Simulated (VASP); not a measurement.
# YIr2 (Fd-3m) in VASP: notebook

One crystal, YIr2, is run at these levels: PBEsol; tasks: single point.

Program: VASP 6.6.1. These are calculated values, not measurements. Logs are shortened: lines on timing, memory, paths and dates and some standing lists are left out, and cuts for length are marked.

### 1 Starting point

It takes space group Fd-3m (No. 227, cubic). Conventional cell: a = 7.340 Å, b = 7.340 Å, c = 7.340 Å, α = 90.00°, β = 90.00°, γ = 90.00°. Y (site symmetry -43m) has 12 Ir at 3.04 Å and 4 Y at 3.18 Å as nearest neighbours. Ir (site symmetry -3m) is surrounded by 6 Ir at 2.60 Å.

### 2 Single point, PBEsol

Input file INCAR:

```
PREC = Accurate
ENCUT = 520
EDIFF = 1E-6
ISMEAR = 0
SIGMA = 0.1
LREAL = F
LASPH = T
NELM = 80
ALGO = Fast
ISIF = 2
LWAVE = F
LCHARG = F
GGA = PS
NBANDS = 38
```

Input file KPOINTS:

```
regular mesh
0
Gamma
  8 8 8
```

Input file POSCAR:

```
YIr2
1.0
    0.0000000000      3.6700961540      3.6700961540
    3.6700961540      0.0000000000      3.6700961540
    3.6700961540      3.6700961540      0.0000000000
Y Ir
2 4
Direct
    0.5000000000      0.5000000000      0.5000000000
    0.7500000000      0.7500000000      0.7500000000
    0.1250000000      0.1250000000      0.1250000000
    0.6250000000      0.1250000000      0.1250000000
    0.1250000000      0.1250000000      0.6250000000
    0.1250000000      0.6250000000      0.1250000000
```

Potentials or basis: VASP PAW PBE potentials, release 64 (Y_sv, Ir).

Launch:

```
cat potpaw_PBE.64/Y_sv/POTCAR potpaw_PBE.64/Ir/POTCAR > POTCAR
mpirun -np 1 vasp_std > vasp.out
```

OUTCAR:

```text
PREC = Accurate
   ENCUT = 520
   EDIFF = 1E-6
   ISMEAR = 0
   LREAL = F
   LASPH = T
   NELM = 80
   ISIF = 2
   GGA = PS

 ion  position               nearest neighbor table
   1  0.500  0.500  0.500-   3 3.04   5 3.04   6 3.04   3 3.04   4 3.04   5 3.04   3 3.04   4 3.04
                             6 3.04   4 3.04   5 3.04   6 3.04   2 3.18   2 3.18   2 3.18   2 3.18
   2  0.750  0.750  0.750-   4 3.04   5 3.04   6 3.04   3 3.04   4 3.04   6 3.04   3 3.04   4 3.04
                             5 3.04   3 3.04   5 3.04   6 3.04   1 3.18   1 3.18   1 3.18   1 3.18
   3  0.125  0.125  0.125-   4 2.60   5 2.60   6 2.60   5 2.60   6 2.60   4 2.60   1 3.04   2 3.04
                             1 3.04   2 3.04   1 3.04   2 3.04
   4  0.625  0.125  0.125-   3 2.60   5 2.60   6 2.60   3 2.60   5 2.60   6 2.60   2 3.04   1 3.04
                             1 3.04   2 3.04   2 3.04   1 3.04
   5  0.125  0.125  0.625-   3 2.60   3 2.60   4 2.60   6 2.60   6 2.60   4 2.60   1 3.04   2 3.04
                             1 3.04   2 3.04   1 3.04   2 3.04
   6  0.125  0.625  0.125-   3 2.60   5 2.60   3 2.60   4 2.60   5 2.60   4 2.60   2 3.04   1 3.04
                             2 3.04   2 3.04   1 3.04   1 3.04

  LATTYP: Found a face centered cubic cell.
 ALAT       =     7.3401923080

  Lattice vectors:

 A1 = (   0.0000000000,   3.6700961540,   3.6700961540)
 A2 = (   3.6700961540,   0.0000000000,   3.6700961540)
 A3 = (   3.6700961540,   3.6700961540,   0.0000000000)

Analysis of symmetry for initial positions (statically):
=====================================================================
 Subroutine PRICEL returns:
 Original cell was already a primitive cell.

 Routine SETGRP: Setting up the symmetry group for a
 face centered cubic supercell.

 Subroutine GETGRP returns: Found 48 space group operations
 (whereof 24 operations were pure point group operations)
 out of a pool of 48 trial point group operations.

The static configuration has the point symmetry T_d .
 The point group associated with its full space group is O_h .

Analysis of symmetry for dynamics (positions and initial velocities):
=====================================================================
 Subroutine PRICEL returns:
 Original cell was already a primitive cell.

 Routine SETGRP: Setting up the symmetry group for a
 face centered cubic supercell.

 Subroutine GETGRP returns: Found 48 space group operations
 (whereof 24 operations were pure point group operations)
 out of a pool of 48 trial point group operations.

The dynamic configuration has the point symmetry T_d .
 The point group associated with its full space group is O_h .

 Subroutine INISYM returns: Found 48 space group operations
 (whereof 24 operations are pure point group operations),
 and found     1 'primitive' translations

----------------------------------------------------------------------------------------

                                     Primitive cell

  volume of cell :      98.8695

  direct lattice vectors                    reciprocal lattice vectors
     0.000000000  3.670096154  3.670096154    -0.136236213  0.136236213  0.136236213
     3.670096154  0.000000000  3.670096154     0.136236213 -0.136236213  0.136236213
     3.670096154  3.670096154  0.000000000     0.136236213  0.136236213 -0.136236213

  length of vectors
     5.190299756  5.190299756  5.190299756     0.235968042  0.235968042  0.235968042

  position of ions in fractional coordinates (direct lattice)
     0.500000000  0.500000000  0.500000000
     0.750000000  0.750000000  0.750000000
     0.125000000  0.125000000  0.125000000
     0.625000000  0.125000000  0.125000000
     0.125000000  0.125000000  0.625000000
     0.125000000  0.625000000  0.125000000

  ion indices of the primitive-cell ions
   primitive index   ion index
                 1           1
                 2           2
                 3           3
                 4           4
                 5           5
                 6           6

----------------------------------------------------------------------------------------

 KPOINTS: regular mesh

Automatic generation of k-mesh.
 Grid dimensions read from file:
 generate k-points for:    8    8    8

 Generating k-lattice:

  Cartesian coordinates                     Fractional coordinates (reciprocal lattice)
    -0.017029527  0.017029527  0.017029527     0.125000000  0.000000000  0.000000000
     0.017029527 -0.017029527  0.017029527     0.000000000  0.125000000  0.000000000
     0.017029527  0.017029527 -0.017029527     0.000000000  0.000000000  0.125000000

  Length of vectors
     0.029496005  0.029496005  0.029496005

  Shift w.r.t. Gamma in fractional coordinates (k-lattice)
     0.000000000  0.000000000  0.000000000

 Subroutine IBZKPT returns following result:
 ===========================================

 Found     29 irreducible k-points:

 Following reciprocal coordinates:
            Coordinates               Weight
  0.000000  0.000000  0.000000      1.000000
  0.125000  0.000000  0.000000      8.000000
  0.250000  0.000000  0.000000      8.000000
  0.375000  0.000000  0.000000      8.000000
  0.500000  0.000000  0.000000      4.000000
  0.125000  0.125000  0.000000      6.000000
[... 16 lines left out ...]
  0.500000  0.250000  0.125000     48.000000
 -0.375000  0.250000  0.125000     24.000000
 [... further k-points ...]
   k-points           NKPTS =     29   k-points in BZ     NKDIM =     29   number of bands    NBANDS=     38
   number of dos      NEDOS =    301   number of ions     NIONS =      6
   total plane-waves  NPLWV =  64000
   dimension x,y,z NGX =    40 NGY =   40 NGZ =   40
   dimension x,y,z NGXF=    80 NGYF=   80 NGZF=   80
   ions per type =               2   4
   NGX,Y,Z   is equivalent  to a cutoff of  12.81, 12.81, 12.81 a.u.
   NGXF,Y,Z  is equivalent  to a cutoff of  25.62, 25.62, 25.62 a.u.
 SYSTEM =  unknown system
   PREC   = accura    normal or accurate (medium, high low for compatibility)
   ISTART =      0    job   : 0-new  1-cont  2-samecut
   ICHARG =      2    charge: 1-file 2-atom 10-const
   ISPIN  =      1    spin polarized calculation?
   LNONCOLLINEAR =      F non collinear calculations
   LSORBIT =      F    spin-orbit coupling
   LASPH  =      T    aspherical Exc in radial PAW
   ENCUT  =  520.0 eV  38.22 Ry    6.18 a.u.   9.65  9.65  9.65*2*pi/ulx,y,z
   NELM   =     80;   NELMIN=  2; NELMDL= -5     # of ELM steps
   EDIFF  = 0.1E-05   stopping-criterion for ELM
   LREAL  =      F    real-space projection
   EDIFFG = 0.1E-04   stopping-criterion for IOM
   NSW    =      0    number of steps for IOM
   IBRION =     -1    ionic relax: 0-MD 1-quasi-New 2-CG
   NFREE  =      0    steps in history (QN), initial steepest desc. (CG)
   ISIF   =      2    stress and relaxation
   ISYM   =      2    0-nonsym 1-usesym 2-fastsym
   POTIM  = 0.5000    time-step for ionic-motion
   TEBEG  =    0.0;   TEEND  =   0.0 temperature during run
   PSTRESS=    0.0 pullay stress
   NELECT =      58.0000    total number of electrons
   NUPDOWN=      -1.0000    fix difference up-down
   EMIN   =  10.00;   EMAX   =-10.00  energy-range for DOS
   EFERMI =   0.00;   METHOD = LEGACY
   ISMEAR =     0;   SIGMA  =   0.10  broadening in eV -4-tet -1-fermi 0-gaus
   EFERMI_NEDOS =   21; number of points for ismear=-14 and -15
   IALGO  =     68    algorithm
   IMIX   =      4    mixing-type and parameters
     AMIX     =   0.40;   BMIX     =  1.00
     AMIX_MAG =   1.60;   BMIX_MAG =  1.00
  volume/ion in A,a.u.               =      16.48       111.20
  Fermi-wavevector in a.u.,A,eV,Ry     =   1.370451  2.589776 25.553576  1.878135
  Thomas-Fermi vector in A             =   2.496236
   LORBIT       =      0    0 simple, 1 ext, 2 COOP (PROOUT), +10 PAW based schemes
   GGA     = PS    functional components
   LHFCALC =     F    Hartree Fock is set to
   AEXX    =    0.0000 exact exchange contribution
   IVDW    =     0    specifies the selected vdW correction
   LEPSILON=     F    determine dielectric tensor
   LRPA    =     F    only Hartree local field effects (RPA)
 non-spin polarized calculation
 RMM-DIIS sequential band-by-band and
 Gauss-broadening in eV      SIGMA  =   0.10
  energy-cutoff  :      520.00
  volume of cell :       98.87
 maximum number of plane-waves:      2698
   NGX = 19   NGY = 19   NGZ = 19

 number of electron      58.0000005 magnetization

 Free energy of the ion-electron system (eV)
  ---------------------------------------------------
  ext. energy  EPLUGINS =         0.00000000
  ---------------------------------------------------
  free energy    TOTEN  =       -57.43967082 eV

  energy without entropy =      -57.42637093  energy(sigma->0) =      -57.43302087

 E-fermi :   7.9203     XC(G=0): -12.9295

 val. band max:        7.8728519903   @ k =  -0.2500   0.2500   0.0000
 cond. band min:       7.9265919927   @ k =   0.2500   0.2500   0.0000
 fundamental gap:      0.0537400025
 Fermi energy:         7.9202688534

 k-point     1 :       0.0000    0.0000    0.0000
  band No.  band energies     occupation
      1     -34.0024      2.00000
      2     -33.8090      2.00000
      3     -14.3341      2.00000
      4     -14.3341      2.00000
      5     -14.3341      2.00000
      6     -13.8410      2.00000
[... 30 lines left out ...]
     37      10.9429      0.00000
     38      10.9429      0.00000

 k-point     2 :       0.1250    0.0000    0.0000
  band No.  band energies     occupation
      1     -33.9967      2.00000
      2     -33.8146      2.00000
      3     -14.3394      2.00000
      4     -14.3394      2.00000
      5     -14.3280      2.00000
      6     -13.8530      2.00000
[... 30 lines left out ...]
     37      10.8879      0.00000
     38      11.4222      0.00000

 k-point     3 :       0.2500    0.0000    0.0000
  band No.  band energies     occupation
      1     -33.9812      2.00000
      2     -33.8297      2.00000
      3     -14.3516      2.00000
      4     -14.3516      2.00000
      5     -14.3277      2.00000
      6     -13.8656      2.00000
[... 30 lines left out ...]
     37      11.0503      0.00000
[... 781 lines left out ...]
 k-point    23 :       0.5000    0.2500    0.1250
  band No.  band energies     occupation
      1     -33.9488      2.00000
      2     -33.8614      2.00000
      3     -14.4367      2.00000
      4     -14.3862      2.00000
      5     -14.2310      2.00000
      6     -13.9516      2.00000
[... 30 lines left out ...]
     37      11.1534      0.00000
     38      12.5066      0.00000

 k-point    24 :      -0.3750    0.2500    0.1250
  band No.  band energies     occupation
      1     -33.9382      2.00000
      2     -33.8718      2.00000
      3     -14.4505      2.00000
      4     -14.3921      2.00000
      5     -14.2254      2.00000
      6     -13.9544      2.00000
[... 30 lines left out ...]
     37      11.4189      0.00000
     38      11.8416      0.00000

 [... further k-points ...]
[... 5 lines left out ...]
  --------------------------------------------------------------------------------------
  -------------------------------------------------------------------------------------
  Total        9.7877302      9.7877302      9.7877302      0.0000000      0.0000000      0.0000000
  in kB      158.6098846    158.6098846    158.6098846      0.0000000      0.0000000      0.0000000
  external PRESSURE =     158.6098846 kB  Pullay stress =       0.0000000 kB

 VOLUME and BASIS-vectors are now :
 -----------------------------------------------------------------------------
  energy-cutoff  :      520.00
  volume of cell :       98.87
      direct lattice vectors                 reciprocal lattice vectors
     0.000000000  3.670096154  3.670096154    -0.136236213  0.136236213  0.136236213
     3.670096154  0.000000000  3.670096154     0.136236213 -0.136236213  0.136236213
     3.670096154  3.670096154  0.000000000     0.136236213  0.136236213 -0.136236213

 POSITION                                       TOTAL-FORCE (eV/Angst)
 -----------------------------------------------------------------------------------
      3.67010      3.67010      3.67010        -0.000000     -0.000000     -0.000000
      5.50514      5.50514      5.50514         0.000000      0.000000      0.000000
      0.91752      0.91752      0.91752        -0.000000      0.000000     -0.000000
      0.91752      2.75257      2.75257        -0.000000      0.000000     -0.000000
      2.75257      2.75257      0.91752        -0.000000      0.000000     -0.000000
      2.75257      0.91752      2.75257        -0.000000      0.000000     -0.000000
 -----------------------------------------------------------------------------------
    total drift:                               -0.000000     -0.000000      0.000000

  FREE ENERGIE OF THE ION-ELECTRON SYSTEM (eV)
  ---------------------------------------------------
  free  energy   TOTEN  =       -57.4396708199 eV

  energy  without entropy=      -57.4263709272  energy(sigma->0) =      -57.43302087
```

It took 2.1 min on 1 thread of Intel Xeon 6975P-C (Granite Rapids), shared host; peak memory 0.31 GiB.

What came out:

- Free energy: -57.4397 eV
- Pressure: 15.9 GPa
- Band gap on the k mesh: none (metal or under the smearing width)

Levels at points of the mesh, in eV from the Fermi level:
```
           k point  band 26  band 27  band 28  band 29  band 30  band 31  band 32  band 33
(0.00, 0.00, 0.00)    -0.66    -0.66    -0.66     0.02     0.02     0.02     1.23     2.65
(0.50, 0.00, 0.00)    -0.86    -0.82    -0.25    -0.25     1.07     1.07     1.21     1.76
(0.50, 0.50, 0.00)    -2.64    -0.67    -0.67    -0.55    -0.55     0.68     0.68     2.71
```

Caveat: so large a pressure means that the cell lies far from this level's equilibrium, or that cutoff or potentials fall short; the potentials were made for another functional, which shifts forces and pressure.

### 3 Single point, PBEsol

This run uses another cell than the first one, of 17.00 Å³/atom, 1.032 times its volume.

Input file INCAR:

```
PREC = Accurate
ENCUT = 520
EDIFF = 1E-7
ISMEAR = 0
SIGMA = 0.1
LREAL = False
LASPH = True
NELM = 100
ALGO = Fast
ISIF = 2
LWAVE = False
LCHARG = False
GGA = PS
NBANDS = 38
```

Input file KPOINTS:

```
Automatic mesh
0
Gamma
  8 8 8
```

Changes to POSCAR since step 2:

```diff
@@ -2,5 +2,5 @@
 1.0
-    0.0000000000      3.6700961540      3.6700961540
-    3.6700961540      0.0000000000      3.6700961540
-    3.6700961540      3.6700961540      0.0000000000
+    0.0000000000      3.7087315842      3.7087315842
+    3.7087315842      0.0000000000      3.7087315842
+    3.7087315842      3.7087315842      0.0000000000
 Y Ir
```

Potentials or basis: VASP PAW PBE potentials, release 64 (Y_sv, Ir).

Launch:

```
cat potpaw_PBE.64/Y_sv/POTCAR potpaw_PBE.64/Ir/POTCAR > POTCAR
mpirun -np 1 vasp_std > vasp.out
```

Run time: 2.2 min. Hardware: 1 thread of Intel Xeon 6975P-C (Granite Rapids), shared host; peak memory 0.32 GiB.

The run converged. Its results:

| Property | Result |
| --- | --- |
| Free energy | -57.6669 eV |
| Pressure | 7.4 GPa |
| Band gap on the k mesh | none (metal or under the smearing width) |

Levels at points of the mesh, in eV from the Fermi level:
```csv
k point,band 27,band 28,band 29,band 30,band 31,band 32
"(0.00, 0.00, 0.00)",-0.63,-0.63,0.02,0.02,0.02,1.16
"(0.50, 0.00, 0.00)",-0.79,-0.25,-0.25,1.09,1.09,1.17
"(0.50, 0.50, 0.00)",-0.65,-0.65,-0.53,-0.53,0.66,0.66
```

Caveat: the PAW data sets were made with another functional, which shifts forces and pressure a little. The run has no spin-orbit coupling, so splittings on Ir are missing.

### 4 Single point, PBEsol

This run uses another cell than the first one, of 17.53 Å³/atom, 1.064 times its volume.

Input file INCAR:

```
PREC     = Accurate       # precision mode
ENCUT    = 520            # plane-wave cutoff, eV
EDIFF    = 1E-6           # SCF threshold, eV
ISMEAR   = 0              # smearing method
SIGMA    = 0.1            # smearing width, eV
LREAL    = F              # projectors in reciprocal space
LASPH    = T              # aspherical terms in the spheres
NELM     = 60             # most SCF steps
ALGO     = Fast           # electronic algorithm
ISIF     = 2              # what is computed and relaxed
LWAVE    = F              # write WAVECAR
LCHARG   = F              # write CHGCAR
GGA      = PS             # functional
NBANDS   = 38             # bands
```

Input file KPOINTS:

```
regular mesh
0
Gamma
  8 8 8
```

Changes to POSCAR since step 3:

```diff
@@ -2,5 +2,5 @@
 1.0
-    0.0000000000      3.7087315842      3.7087315842
-    3.7087315842      0.0000000000      3.7087315842
-    3.7087315842      3.7087315842      0.0000000000
+    0.0000000000      3.7465783981      3.7465783981
+    3.7465783981      0.0000000000      3.7465783981
+    3.7465783981      3.7465783981      0.0000000000
 Y Ir
```

Launch:

```
cat potpaw_PBE.64/Y_sv/POTCAR potpaw_PBE.64/Ir/POTCAR > POTCAR
mpirun -np 1 vasp_std > vasp.out
```

It took 2.1 min on 1 thread of Intel Xeon 6975P-C (Granite Rapids), shared host; peak memory 0.31 GiB.

It converged, with:

- Free energy: -57.7400 eV
- Pressure: 0.2 GPa
- Band gap on the k mesh: none (metal or under the smearing width)

Levels at points of the mesh, in eV from the Fermi level:
| k point | band 25 | band 26 | band 27 | band 28 | band 29 | band 30 | band 31 | band 32 | band 33 | band 34 |
| --- | --- | --- | --- | --- | --- | --- | --- | --- | --- | --- |
| (0.00, 0.00, 0.00) | -0.62 | -0.62 | -0.61 | -0.61 | 0.02 | 0.02 | 0.02 | 1.11 | 2.36 | 2.36 |
| (0.50, 0.00, 0.00) | -0.80 | -0.80 | -0.76 | -0.26 | -0.26 | 1.10 | 1.10 | 1.14 | 1.67 | 1.67 |
| (0.50, 0.50, 0.00) | -2.48 | -2.48 | -0.62 | -0.62 | -0.51 | -0.51 | 0.64 | 0.64 | 2.57 | 2.57 |

Caveat: the PAW data sets were made with another functional, which shifts forces and pressure a little. Spin-orbit coupling is left out, which matters for the levels of Ir.

### 5 Overview

| cell | further INCAR settings | gap on the mesh (eV) | pressure (GPa) |
| --- | --- | --- | --- |
| Fd-3m, 16.48 Å³/atom | ALGO = Fast; EDIFF = 1e-06; NBANDS = 38 | none | 15.9 |
| Fd-3m, 17.0 Å³/atom | ALGO = Fast; EDIFF = 1e-07; NBANDS = 38 | none | 7.4 |
| Fd-3m, 17.53 Å³/atom | ALGO = Fast; EDIFF = 1e-06; NBANDS = 38 | none | 0.2 |

Alike in all rows: task single point; level PBEsol; potentials or basis VASP PAW PBE potentials, release 64 (Y_sv, Ir); no spin polarisation; k mesh 8 × 8 × 8; cutoff (eV) 520; smearing gaussian 0.1 eV.

Every run on the cell as given and a fine mesh finds a metal.

Caveats: the PAW data sets were made with another functional, which shifts forces and pressure a little (some runs); so large a pressure means that the cell lies far from this level's equilibrium, or that cutoff or potentials fall short (some runs); the potentials were made for another functional, which shifts forces and pressure (some runs).

Absolute energies hang on the potentials; compare differences alone.
